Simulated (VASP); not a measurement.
# CsCa2Ta3O10 (P4/mmm) in VASP: single point with PBE

Aim: the single point of CsCa2Ta3O10 with PBE.

Everything below comes from runs of VASP 6.6.1. Logs are shortened: lines on timing, memory, paths and dates and some standing lists are left out, and cuts for length are marked.

### 1 Starting point

It takes space group P4/mmm (No. 123, tetragonal). The conventional cell has a = 3.866 Å, b = 3.866 Å, c = 15.254 Å, α = 90.00°, β = 90.00°, γ = 90.00°. Cs (site symmetry 4/mmm) has 8 O at 3.20 Å as nearest neighbours. Ta (site symmetry 4/mmm) is surrounded by 6 O at 1.91 to 1.93 Å. Ta (site symmetry 4mm) has 5 O at 1.71 to 1.97 Å as nearest neighbours. Around O (site symmetry 2mm) lie 2 Ta at 1.97 Å. Around O (site symmetry 4mm) lie 1 Ta at 1.91 Å. O (site symmetry 4mm) is surrounded by 1 Ta at 1.71 Å. O (site symmetry mmm) has 2 Ta at 1.93 Å as nearest neighbours. Ca (site symmetry 4mm) is surrounded by 8 O at 2.55 to 2.75 Å.

### 2 Single point, PBE

INCAR

```
SYSTEM = CsCa2Ta3O10
  ALGO = Fast
  EDIFF = 1E-6
  ENCUT = 520
  GGA = PE
  ISIF = 2
  ISMEAR = -1
  LASPH = .True.
  LCHARG = .False.
  LREAL = Auto
  LWAVE = .False.
  NBANDS = 75
  NELM = 100
  PREC = Accurate
  SIGMA = 0.0547
```

KPOINTS

```
k-points
0
Gamma
  7 7 2
  0 0 0
```

POSCAR

```
CsCa2Ta3O10
1.0
    3.8659000000      0.0000000000      0.0000000000
    0.0000000000      3.8659000000      0.0000000000
    0.0000000000      0.0000000000     15.2538000000
Cs Ta O Ca
1 3 10 2
Direct
    0.5000000000      0.5000000000      0.5000000000
    0.0000000000      0.0000000000      0.0000000000
    0.0000000000      0.0000000000      0.2788000000
    0.0000000000      0.0000000000      0.7212000000
    0.0000000000      0.5000000000      0.2550000000
    0.5000000000      0.0000000000      0.2550000000
    0.0000000000      0.5000000000      0.7450000000
    0.5000000000      0.0000000000      0.7450000000
    0.0000000000      0.0000000000      0.1250000000
    0.0000000000      0.0000000000      0.8750000000
    0.0000000000      0.0000000000      0.3910000000
    0.0000000000      0.0000000000      0.6090000000
    0.0000000000      0.5000000000      0.0000000000
    0.5000000000      0.0000000000      0.0000000000
    0.5000000000      0.5000000000      0.1460000000
    0.5000000000      0.5000000000      0.8540000000
```

Potentials or basis: VASP PAW PBE potentials, release 64 (Cs_sv, Ta_pv, O, Ca_sv).

Run with:

```sh
cat potpaw_PBE.64/Cs_sv/POTCAR potpaw_PBE.64/Ta_pv/POTCAR potpaw_PBE.64/O/POTCAR potpaw_PBE.64/Ca_sv/POTCAR > POTCAR
mpirun -np 1 vasp_std > vasp.out
```

OUTCAR:

```text
SYSTEM = CsCa2Ta3O10
   EDIFF = 1E-6
   ENCUT = 520
   GGA = PE
   ISIF = 2
   ISMEAR = -1
   LASPH = .True.
   LREAL = Auto
   NELM = 100
   PREC = Accurate

 ion  position               nearest neighbor table
   1  0.500  0.500  0.500-
   2  0.000  0.000  0.000-   9 1.91  10 1.91  13 1.93  14 1.93  13 1.93  14 1.93
   3  0.000  0.000  0.279-  11 1.71   6 1.97   5 1.97   5 1.97   6 1.97   9 2.35
   4  0.000  0.000  0.721-  12 1.71   8 1.97   7 1.97   7 1.97   8 1.97  10 2.35
   5  0.000  0.500  0.255-   3 1.97   3 1.97  15 2.55  15 2.55
   6  0.500  0.000  0.255-   3 1.97   3 1.97  15 2.55  15 2.55
   7  0.000  0.500  0.745-   4 1.97   4 1.97  16 2.55  16 2.55
   8  0.500  0.000  0.745-   4 1.97   4 1.97  16 2.55  16 2.55
   9  0.000  0.000  0.125-   2 1.91   3 2.35
  10  0.000  0.000  0.875-   2 1.91   4 2.35
  11  0.000  0.000  0.391-   3 1.71
  12  0.000  0.000  0.609-   4 1.71
  13  0.000  0.500  0.000-   2 1.93   2 1.93
  14  0.500  0.000  0.000-   2 1.93   2 1.93
  15  0.500  0.500  0.146-   5 2.55   6 2.55   6 2.55   5 2.55
  16  0.500  0.500  0.854-   7 2.55   8 2.55   8 2.55   7 2.55

  LATTYP: Found a simple tetragonal cell.
 ALAT       =     3.8659000000
 C/A-ratio  =     3.9457306190

  Lattice vectors:

 A1 = (   3.8659000000,   0.0000000000,   0.0000000000)
 A2 = (   0.0000000000,   3.8659000000,   0.0000000000)
 A3 = (   0.0000000000,   0.0000000000,  15.2538000000)

Analysis of symmetry for initial positions (statically):
=====================================================================
 Subroutine PRICEL returns:
 Original cell was already a primitive cell.

 Routine SETGRP: Setting up the symmetry group for a
 simple tetragonal supercell.

 Subroutine GETGRP returns: Found 16 space group operations
 (whereof 16 operations were pure point group operations)
 out of a pool of 16 trial point group operations.

The static configuration has the point symmetry D_4h.

Analysis of symmetry for dynamics (positions and initial velocities):
=====================================================================
 Subroutine PRICEL returns:
 Original cell was already a primitive cell.

 Routine SETGRP: Setting up the symmetry group for a
 simple tetragonal supercell.

 Subroutine GETGRP returns: Found 16 space group operations
 (whereof 16 operations were pure point group operations)
 out of a pool of 16 trial point group operations.

The dynamic configuration has the point symmetry D_4h.

 Subroutine INISYM returns: Found 16 space group operations
 (whereof 16 operations are pure point group operations),
 and found     1 'primitive' translations

----------------------------------------------------------------------------------------

                                     Primitive cell

  volume of cell :     227.9708

  direct lattice vectors                    reciprocal lattice vectors
     3.865900000  0.000000000  0.000000000     0.258671978  0.000000000  0.000000000
     0.000000000  3.865900000  0.000000000     0.000000000  0.258671978  0.000000000
     0.000000000  0.000000000 15.253800000     0.000000000  0.000000000  0.065557435

  length of vectors
     3.865900000  3.865900000 15.253800000     0.258671978  0.258671978  0.065557435

  position of ions in fractional coordinates (direct lattice)
     0.500000000  0.500000000  0.500000000
     0.000000000  0.000000000  0.000000000
     0.000000000  0.000000000  0.278800000
     0.000000000  0.000000000  0.721200000
     0.000000000  0.500000000  0.255000000
     0.500000000  0.000000000  0.255000000
[... 8 lines left out ...]
     0.500000000  0.500000000  0.146000000
     0.500000000  0.500000000  0.854000000

  ion indices of the primitive-cell ions
   primitive index   ion index
                 1           1
                 2           2
                 3           3
                 4           4
                 5           5
                 6           6
[... 8 lines left out ...]
                15          15
                16          16

----------------------------------------------------------------------------------------

 KPOINTS: k-points

Automatic generation of k-mesh.
 Grid dimensions read from file:
 generate k-points for:    7    7    2

 Generating k-lattice:

  Cartesian coordinates                     Fractional coordinates (reciprocal lattice)
     0.036953140  0.000000000  0.000000000     0.142857143  0.000000000  0.000000000
     0.000000000  0.036953140  0.000000000     0.000000000  0.142857143  0.000000000
     0.000000000  0.000000000  0.032778717     0.000000000  0.000000000  0.500000000

  Length of vectors
     0.036953140  0.036953140  0.032778717

  Shift w.r.t. Gamma in fractional coordinates (k-lattice)
     0.000000000  0.000000000  0.000000000

 Subroutine IBZKPT returns following result:
 ===========================================

 Found     20 irreducible k-points:

 Following reciprocal coordinates:
            Coordinates               Weight
  0.000000  0.000000  0.000000      1.000000
  0.142857  0.000000  0.000000      4.000000
  0.285714  0.000000  0.000000      4.000000
  0.428571  0.000000  0.000000      4.000000
  0.142857  0.142857  0.000000      4.000000
  0.285714  0.142857  0.000000      8.000000
[... 12 lines left out ...]
  0.428571  0.285714  0.500000      8.000000
  0.428571  0.428571  0.500000      4.000000
   k-points           NKPTS =     20   k-points in BZ     NKDIM =     20   number of bands    NBANDS=     75
   number of dos      NEDOS =    301   number of ions     NIONS =     16
   total plane-waves  NPLWV = 108000
   dimension x,y,z NGX =    30 NGY =   30 NGZ =  120
   dimension x,y,z NGXF=    60 NGYF=   60 NGZF=  240
   ions per type =               1   3  10   2
   NGX,Y,Z   is equivalent  to a cutoff of  12.90, 12.90, 13.08 a.u.
   NGXF,Y,Z  is equivalent  to a cutoff of  25.80, 25.80, 26.16 a.u.
 SYSTEM =  CsCa2Ta3O10
   PREC   = accura    normal or accurate (medium, high low for compatibility)
   ISTART =      0    job   : 0-new  1-cont  2-samecut
   ICHARG =      2    charge: 1-file 2-atom 10-const
   ISPIN  =      1    spin polarized calculation?
   LNONCOLLINEAR =      F non collinear calculations
   LSORBIT =      F    spin-orbit coupling
   LASPH  =      T    aspherical Exc in radial PAW
   ENCUT  =  520.0 eV  38.22 Ry    6.18 a.u.   7.19  7.19 28.36*2*pi/ulx,y,z
   NELM   =    100;   NELMIN=  2; NELMDL= -5     # of ELM steps
   EDIFF  = 0.1E-05   stopping-criterion for ELM
   LREAL  =      T    real-space projection
   EDIFFG = 0.1E-04   stopping-criterion for IOM
   NSW    =      0    number of steps for IOM
   IBRION =     -1    ionic relax: 0-MD 1-quasi-New 2-CG
   NFREE  =      0    steps in history (QN), initial steepest desc. (CG)
   ISIF   =      2    stress and relaxation
   ISYM   =      2    0-nonsym 1-usesym 2-fastsym
   POTIM  = 0.5000    time-step for ionic-motion
   TEBEG  =    0.0;   TEEND  =   0.0 temperature during run
   PSTRESS=    0.0 pullay stress
   NELECT =     122.0000    total number of electrons
   NUPDOWN=      -1.0000    fix difference up-down
   EMIN   =  10.00;   EMAX   =-10.00  energy-range for DOS
   EFERMI =   0.00;   METHOD = LEGACY
   ISMEAR =    -1;   SIGMA  =   0.05  broadening in eV -4-tet -1-fermi 0-gaus
   EFERMI_NEDOS =   21; number of points for ismear=-14 and -15
   IALGO  =     68    algorithm
   IMIX   =      4    mixing-type and parameters
     AMIX     =   0.40;   BMIX     =  1.00
     AMIX_MAG =   1.60;   BMIX_MAG =  1.00
  volume/ion in A,a.u.               =      14.25        96.15
  Fermi-wavevector in a.u.,A,eV,Ry     =   1.329133  2.511697 24.035968  1.766594
  Thomas-Fermi vector in A             =   2.458318
   LORBIT       =      0    0 simple, 1 ext, 2 COOP (PROOUT), +10 PAW based schemes
   GGA     = PE    functional components
   LHFCALC =     F    Hartree Fock is set to
   AEXX    =    0.0000 exact exchange contribution
   IVDW    =     0    specifies the selected vdW correction
   LEPSILON=     F    determine dielectric tensor
   LRPA    =     F    only Hartree local field effects (RPA)
 non-spin polarized calculation
 RMM-DIIS sequential band-by-band and
  energy-cutoff  :      520.00
  volume of cell :      227.97
 maximum number of plane-waves:      6160
 NGX is ok and might be reduce to    30
   NGX = 15   NGY = 15   NGZ = 57

 number of electron     122.0000071 magnetization

 Free energy of the ion-electron system (eV)
  ---------------------------------------------------
  ext. energy  EPLUGINS =         0.00000000
  ---------------------------------------------------
  free energy    TOTEN  =      -135.12228374 eV

  energy without entropy =     -135.12228374  energy(sigma->0) =     -135.12228374

 E-fermi :   3.1255     XC(G=0): -10.2924

 val. band max:        1.8554301292   @ k =   0.4286   0.4286   0.5000
 cond. band min:       4.2403391743   @ k =   0.0000   0.0000   0.0000
 fundamental gap:      2.3849090451
 Fermi energy:         3.1254738370

 k-point     1 :       0.0000    0.0000    0.0000
  band No.  band energies     occupation
      1     -37.2120      2.00000
      2     -37.2117      2.00000
      3     -31.7963      2.00000
      4     -31.7963      2.00000
      5     -31.7652      2.00000
      6     -31.7081      2.00000
[... 65 lines left out ...]
     72       7.8680      0.00000
     73       7.9908      0.00000

 k-point     2 :       0.1429    0.0000    0.0000
  band No.  band energies     occupation
      1     -37.2108      2.00000
      2     -37.2105      2.00000
      3     -31.8247      2.00000
      4     -31.7952      2.00000
      5     -31.7642      2.00000
      6     -31.7071      2.00000
[... 65 lines left out ...]
     72       7.9065      0.00000
     73       7.9791      0.00000

 k-point     3 :       0.2857    0.0000    0.0000
  band No.  band energies     occupation
      1     -37.2081      2.00000
      2     -37.2076      2.00000
      3     -31.8876      2.00000
      4     -31.7927      2.00000
      5     -31.7619      2.00000
      6     -31.7046      2.00000
[... 1281 lines left out ...]
     72       8.4284      0.00000
     73       8.5564      0.00000

 k-point    20 :       0.4286    0.4286    0.5000
  band No.  band energies     occupation
      1     -37.1995      2.00000
      2     -37.1991      2.00000
      3     -31.9312      2.00000
      4     -31.9311      2.00000
      5     -31.7538      2.00000
      6     -31.6961      2.00000
[... 65 lines left out ...]
     72       8.5111      0.00000
     73       8.5753      0.00000
 [bands above 73 left out]

------------------------ aborting loop because EDIFF is reached ----------------------------------------

  FORCE on cell =-STRESS in cart. coord.  units (eV):
  Direction    XX          YY          ZZ          XY          YZ          ZX
  --------------------------------------------------------------------------------------
  -------------------------------------------------------------------------------------
  Total       16.0693212     16.0693212     25.4246671      0.0000000      0.0000000      0.0000000
  in kB      112.9350726    112.9350726    178.6843751      0.0000000      0.0000000      0.0000000
  external PRESSURE =     134.8515068 kB  Pullay stress =       0.0000000 kB

 VOLUME and BASIS-vectors are now :
 -----------------------------------------------------------------------------
  energy-cutoff  :      520.00
  volume of cell :      227.97
      direct lattice vectors                 reciprocal lattice vectors
     3.865900000  0.000000000  0.000000000     0.258671978  0.000000000  0.000000000
     0.000000000  3.865900000  0.000000000     0.000000000  0.258671978  0.000000000
     0.000000000  0.000000000 15.253800000     0.000000000  0.000000000  0.065557435

 POSITION                                       TOTAL-FORCE (eV/Angst)
 -----------------------------------------------------------------------------------
      1.93295      1.93295      7.62690         0.000000     -0.000000      0.000000
      0.00000      0.00000      0.00000         0.000000     -0.000000      0.000000
      0.00000      0.00000      4.25276        -0.000000     -0.000000     -2.851673
      0.00000      0.00000     11.00104         0.000000     -0.000000      2.851673
      0.00000      1.93295      3.88972        -0.000000     -0.000000     -0.857609
      1.93295      0.00000      3.88972         0.000000     -0.000000     -0.857609
[... 8 lines left out ...]
      1.93295      1.93295      2.22705         0.000000      0.000000      0.247291
      1.93295      1.93295     13.02675        -0.000000      0.000000     -0.247291
 -----------------------------------------------------------------------------------
    total drift:                                0.000000     -0.000000      0.000000

  FREE ENERGIE OF THE ION-ELECTRON SYSTEM (eV)
  ---------------------------------------------------
  free  energy   TOTEN  =      -135.1222837365 eV

  energy  without entropy=     -135.1222837363  energy(sigma->0) =     -135.12228374
```

Wall time 15 min (1 thread of Intel Xeon Platinum 8488C (Sapphire Rapids), shared host); peak memory 0.45 GiB.

What came out:

```yaml
Free_energy: -135.1223 eV
Pressure: 13.5 GPa
Largest_force: 4.479 eV/Å
Band_gap_on_the_k_mesh: 2.38 eV, indirect (least direct gap 2.68 eV)
```

Forces in eV/Å, atoms in the order of the input:
```
Cs   0.000  0.000  0.000
Ta   0.000  0.000  0.000
Ta   0.000  0.000 -2.852
Ta   0.000  0.000  2.852
O    0.000  0.000 -0.858
O    0.000  0.000 -0.858
O    0.000  0.000  0.858
O    0.000  0.000  0.858
O    0.000  0.000  1.807
O    0.000  0.000 -1.807
O    0.000  0.000  4.479
O    0.000  0.000 -4.479
O    0.000  0.000  0.000
O    0.000  0.000  0.000
Ca   0.000  0.000  0.247
Ca   0.000  0.000 -0.247
```

Stress tensor (GPa, compression positive):
```
11.29  0.00  0.00
 0.00 11.29  0.00
 0.00  0.00 17.87
```

Caveat: spin-orbit coupling is left out, which moves the levels of the heavy elements; an odd mesh through Γ misses points on the zone boundary, where band edges often lie; forces of over 1 eV/Å show positions far from the minimum, so gaps and moduli don't describe the material at rest.
